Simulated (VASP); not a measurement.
# BaMg2Sb2 (P-3m1) in VASP: single point with r2SCAN

Aim: the single point of BaMg2Sb2 with r2SCAN.

All numbers are computed with VASP 6.6.1; they aren't measurements. Logs are shortened: lines on timing, memory, paths and dates and some standing lists are left out, and cuts for length are marked.

## (1) The crystal as given

It takes space group P-3m1 (No. 164, trigonal). The conventional cell has a = 4.791 Å, b = 4.791 Å, c = 8.191 Å, α = 90.00°, β = 90.00°, γ = 120.00°. Around Ba (site symmetry -3m) lie 6 Sb at 3.54 Å. Mg (site symmetry 3m) is surrounded by 4 Sb at 2.90 Å. Around Sb (site symmetry 3m) lie 4 Mg at 2.90 Å.

## (2) Single point, r2SCAN

POSCAR reads:

```
BaMg2Sb2
1.0
    4.7905757131      0.0000000000      0.0000000000
   -2.3952878566      4.1487602663      0.0000000000
    0.0000000000      0.0000000000      8.1912232265
Ba Mg Sb
1 2 2
Direct
    0.0000000000      0.0000000000      0.0000000000
    0.3333333333      0.6666666667      0.6232323111
    0.6666666667      0.3333333333      0.3767676889
    0.3333333333      0.6666666667      0.2693633847
    0.6666666667      0.3333333333      0.7306366153
```

INCAR.step1 reads:

```
SYSTEM = BaMg2Sb2
PREC = Accurate
ENCUT = 520
ISMEAR = 0
SIGMA = 0.01
LREAL = .FALSE.
LASPH = .TRUE.
NELM = 60
NBANDS = 20
GGA = PE
ALGO = Normal
EDIFF = 1E-4
LWAVE = .TRUE.
LCHARG = .FALSE.
```

INCAR.step2 reads:

```
SYSTEM = BaMg2Sb2
PREC = Accurate
ENCUT = 520
EDIFF = 1E-6
ISMEAR = 0
SIGMA = 0.01
LREAL = .FALSE.
LASPH = .TRUE.
NELM = 60
ALGO = Normal
ISIF = 2
LWAVE = .FALSE.
LCHARG = .FALSE.
METAGGA = R2SCAN
LMIXTAU = .TRUE.
NBANDS = 20
ISTART = 1
```

KPOINTS reads:

```
regular mesh
0
G
  6 6 4
  0 0 0
```

Potentials or basis: VASP PAW PBE potentials, release 64 (Ba_sv, Mg, Sb).

Started as:

```console
> cat potpaw_PBE.64/Ba_sv/POTCAR potpaw_PBE.64/Mg/POTCAR potpaw_PBE.64/Sb/POTCAR > POTCAR
> cp INCAR.step1 INCAR
> mpirun -np 1 vasp_std > vasp.out
> cp INCAR.step2 INCAR
> mpirun -np 1 vasp_std > vasp.out
```

OUTCAR:

```text
SYSTEM = BaMg2Sb2
   PREC = Accurate
   ENCUT = 520
   EDIFF = 1E-6
   ISMEAR = 0
   LREAL = .FALSE.
   LASPH = .TRUE.
   NELM = 60
   ISIF = 2
   METAGGA = R2SCAN
   ISTART = 1

 ion  position               nearest neighbor table
   1  0.000  0.000  0.000-   4 3.54   5 3.54   5 3.54   4 3.54   5 3.54   4 3.54   2 4.14   3 4.14
                             2 4.14   3 4.14   3 4.14   2 4.14
   2  0.333  0.667  0.623-   4 2.90   5 2.90   5 2.90   5 2.90   3 3.42   3 3.42   3 3.42   1 4.14
                             1 4.14   1 4.14
   3  0.667  0.333  0.377-   5 2.90   4 2.90   4 2.90   4 2.90   2 3.42   2 3.42   2 3.42   1 4.14
                             1 4.14   1 4.14
   4  0.333  0.667  0.269-   2 2.90   3 2.90   3 2.90   3 2.90   1 3.54   1 3.54   1 3.54
   5  0.667  0.333  0.731-   3 2.90   2 2.90   2 2.90   2 2.90   1 3.54   1 3.54   1 3.54

  LATTYP: Found a hexagonal cell.
 ALAT       =     4.7905757131
 C/A-ratio  =     1.7098619701

  Lattice vectors:

 A1 = (   4.7905757131,   0.0000000000,   0.0000000000)
 A2 = (  -2.3952878566,   4.1487602663,   0.0000000000)
 A3 = (   0.0000000000,   0.0000000000,   8.1912232265)

Analysis of symmetry for initial positions (statically):
=====================================================================
 Subroutine PRICEL returns:
 Original cell was already a primitive cell.

 Routine SETGRP: Setting up the symmetry group for a
 hexagonal supercell.

 Subroutine GETGRP returns: Found 12 space group operations
 (whereof 12 operations were pure point group operations)
 out of a pool of 24 trial point group operations.

The static configuration has the point symmetry D_3d.

Analysis of symmetry for dynamics (positions and initial velocities):
=====================================================================
 Subroutine PRICEL returns:
 Original cell was already a primitive cell.

 Routine SETGRP: Setting up the symmetry group for a
 hexagonal supercell.

 Subroutine GETGRP returns: Found 12 space group operations
 (whereof 12 operations were pure point group operations)
 out of a pool of 24 trial point group operations.

The dynamic configuration has the point symmetry D_3d.

 Subroutine INISYM returns: Found 12 space group operations
 (whereof 12 operations are pure point group operations),
 and found     1 'primitive' translations

----------------------------------------------------------------------------------------

                                     Primitive cell

  volume of cell :     162.8002

[... 97 lines left out ...]
   IBRION =     -1    ionic relax: 0-MD 1-quasi-New 2-CG
   NFREE  =      0    steps in history (QN), initial steepest desc. (CG)
   ISIF   =      2    stress and relaxation
   ISYM   =      2    0-nonsym 1-usesym 2-fastsym
   POTIM  = 0.5000    time-step for ionic-motion
   TEBEG  =    0.0;   TEEND  =   0.0 temperature during run
   PSTRESS=    0.0 pullay stress
   NELECT =      24.0000    total number of electrons
   NUPDOWN=      -1.0000    fix difference up-down
   EMIN   =  10.00;   EMAX   =-10.00  energy-range for DOS
   EFERMI =   0.00;   METHOD = LEGACY
   ISMEAR =     0;   SIGMA  =   0.01  broadening in eV -4-tet -1-fermi 0-gaus
   EFERMI_NEDOS =   21; number of points for ismear=-14 and -15
   IALGO  =     38    algorithm
   IMIX   =      4    mixing-type and parameters
     AMIX     =   0.40;   BMIX     =  1.00
     AMIX_MAG =   1.60;   BMIX_MAG =  1.00
  volume/ion in A,a.u.               =      32.56       219.73
  Fermi-wavevector in a.u.,A,eV,Ry     =   0.864822  1.634278 10.176041  0.747918
  Thomas-Fermi vector in A             =   1.982976
   LORBIT       =      0    0 simple, 1 ext, 2 COOP (PROOUT), +10 PAW based schemes
   METAGGA = R2SCAN    functional components
   LHFCALC =     F    Hartree Fock is set to
   AEXX    =    0.0000 exact exchange contribution
   IVDW    =     0    specifies the selected vdW correction
   LEPSILON=     F    determine dielectric tensor
   LRPA    =     F    only Hartree local field effects (RPA)
 non-spin polarized calculation
 Gauss-broadening in eV      SIGMA  =   0.01
  energy-cutoff  :      520.00
  volume of cell :      162.80
 maximum number of plane-waves:      4417
   NGX = 17   NGY = 17   NGZ = 31

 number of electron      23.9999999 magnetization

 Free energy of the ion-electron system (eV)
  ---------------------------------------------------
  ext. energy  EPLUGINS =         0.00000000
  ---------------------------------------------------
  free energy    TOTEN  =       -90.85472435 eV

  energy without entropy =      -90.85472435  energy(sigma->0) =      -90.85472435

 E-fermi :   3.2560     XC(G=0):  -8.8510

 val. band max:        3.1646862229   @ k =   0.0000   0.0000   0.0000
 cond. band min:       4.3063653144   @ k =   0.5000   0.0000   0.0000
 fundamental gap:      1.1416790915
 Fermi energy:         3.2559707766

 k-point     1 :       0.0000    0.0000    0.0000
  band No.  band energies     occupation
      1     -25.5108      2.00000
      2     -10.4378      2.00000
      3     -10.2407      2.00000
      4     -10.2407      2.00000
      5      -6.3287      2.00000
      6      -5.2942      2.00000
[... 541 lines left out ...]
     19       8.8187      0.00000
     20       8.8187      0.00000

------------------------ aborting loop because EDIFF is reached ----------------------------------------

  FORCE on cell =-STRESS in cart. coord.  units (eV):
  Direction    XX          YY          ZZ          XY          YZ          ZX
  --------------------------------------------------------------------------------------
  -------------------------------------------------------------------------------------
  Total        0.1798456      0.1798456      0.1995848     -0.0000000      0.0000000     -0.0000000
  in kB        1.7699282      1.7699282      1.9641889     -0.0000000      0.0000000     -0.0000000
  external PRESSURE =       1.8346818 kB  Pullay stress =       0.0000000 kB

 VOLUME and BASIS-vectors are now :
 -----------------------------------------------------------------------------
  energy-cutoff  :      520.00
  volume of cell :      162.80
      direct lattice vectors                 reciprocal lattice vectors
     4.790575713  0.000000000  0.000000000     0.208743178  0.120517930  0.000000000
    -2.395287857  4.148760266  0.000000000     0.000000000  0.241035860  0.000000000
     0.000000000  0.000000000  8.191223227     0.000000000  0.000000000  0.122081888

 POSITION                                       TOTAL-FORCE (eV/Angst)
 -----------------------------------------------------------------------------------
      0.00000      0.00000      0.00000        -0.000000      0.000000      0.000000
     -0.00000      2.76584      5.10503        -0.000000      0.000000     -0.005364
      2.39529      1.38292      3.08619         0.000000     -0.000000      0.005364
     -0.00000      2.76584      2.20642        -0.000000      0.000000      0.038050
      2.39529      1.38292      5.98481        -0.000000     -0.000000     -0.038050
 -----------------------------------------------------------------------------------
    total drift:                               -0.000000     -0.000000      0.000000

  FREE ENERGIE OF THE ION-ELECTRON SYSTEM (eV)
  ---------------------------------------------------
  free  energy   TOTEN  =       -90.8547243546 eV

  energy  without entropy=      -90.8547243546  energy(sigma->0) =      -90.85472435
```

OUTCAR.step1:

```text
SYSTEM = BaMg2Sb2
   PREC = Accurate
   ENCUT = 520
   ISMEAR = 0
   LREAL = .FALSE.
   LASPH = .TRUE.
   NELM = 60
[... 785 lines left out ...]
      2.39529      1.38292      3.08619        -0.000000      0.000000     -0.020143
     -0.00000      2.76584      2.20642         0.000000      0.000000     -0.081407
      2.39529      1.38292      5.98481        -0.000000     -0.000000      0.081407
 -----------------------------------------------------------------------------------
    total drift:                               -0.000000     -0.000000      0.000000

  FREE ENERGIE OF THE ION-ELECTRON SYSTEM (eV)
  ---------------------------------------------------
  free  energy   TOTEN  =       -17.0510468269 eV

  energy  without entropy=      -17.0510468269  energy(sigma->0) =      -17.05104683
```

OSZICAR.step1:

```text
N       E                     dE             d eps       ncg     rms          rms(c)
DAV:   1     0.121035698212E+03    0.12104E+03   -0.86662E+03   960   0.963E+02
DAV:   2    -0.572991696379E+01   -0.12677E+03   -0.12301E+03  1248   0.155E+02
DAV:   3    -0.173394265380E+02   -0.11610E+02   -0.11551E+02  1228   0.524E+01
DAV:   4    -0.176511541037E+02   -0.31173E+00   -0.31136E+00  1456   0.829E+00
DAV:   5    -0.176563934669E+02   -0.52394E-02   -0.52390E-02  1260   0.970E-01    0.518E+00
DAV:   6    -0.171219912955E+02    0.53440E+00   -0.84495E-01  1128   0.306E+00    0.304E+00
DAV:   7    -0.170465411160E+02    0.75450E-01   -0.57585E-01  1200   0.270E+00    0.114E+00
DAV:   8    -0.170514774436E+02   -0.49363E-02   -0.67177E-02  1080   0.121E+00    0.125E-01
DAV:   9    -0.170507381525E+02    0.73929E-03   -0.48620E-03  1152   0.306E-01    0.987E-02
DAV:  10    -0.170509866471E+02   -0.24849E-03   -0.54744E-04  1316   0.113E-01    0.323E-02
DAV:  11    -0.170510468269E+02   -0.60180E-04   -0.13658E-04  1076   0.500E-02
   1 F= -.17051047E+02 E0= -.17051047E+02  d E =-.635907E-64
```

Run time: 5 min. Hardware: 1 thread of AMD EPYC 7R43 (Zen 3), shared host; peak memory 0.32 GiB.

Results:

```
Free energy            : -90.8547 eV
Pressure               : 0.2 GPa
Largest force          : 0.038 eV/Å
Band gap on the k mesh : 1.14 eV, indirect (least direct gap 1.93 eV)
```

Forces in eV/Å, atoms in the order of the input:
```
Ba   0.000  0.000  0.000
Mg   0.000  0.000 -0.005
Mg   0.000  0.000  0.005
Sb   0.000  0.000  0.038
Sb   0.000  0.000 -0.038
```

Levels at points of the mesh, in eV from the valence-band top:
```csv
k point,band 8,band 9,band 10,band 11,band 12,band 13,band 14,band 15,band 16,band 17
"(0.00, 0.00, 0.00)",-0.98,-0.98,-0.08,0.00,0.00,1.96,2.02,2.57,3.05,3.05
"(0.50, 0.00, 0.00)",-2.98,-1.61,-1.53,-1.36,-1.02,1.14,3.09,3.44,4.25,4.95
"(0.00, 0.00, 0.50)",-1.70,-0.61,-0.61,-0.55,-0.55,1.87,2.80,2.83,2.83,3.92
"(0.50, 0.00, 0.50)",-3.39,-1.84,-1.66,-0.64,-0.57,1.36,2.08,3.07,3.34,3.68
```

Caveat: the PAW data sets were made with another functional, which shifts forces and pressure a little; spin-orbit coupling is left out, which moves the levels of the heavy elements. r2SCAN opens gaps a little over a GGA but as a rule still falls short of measured ones.
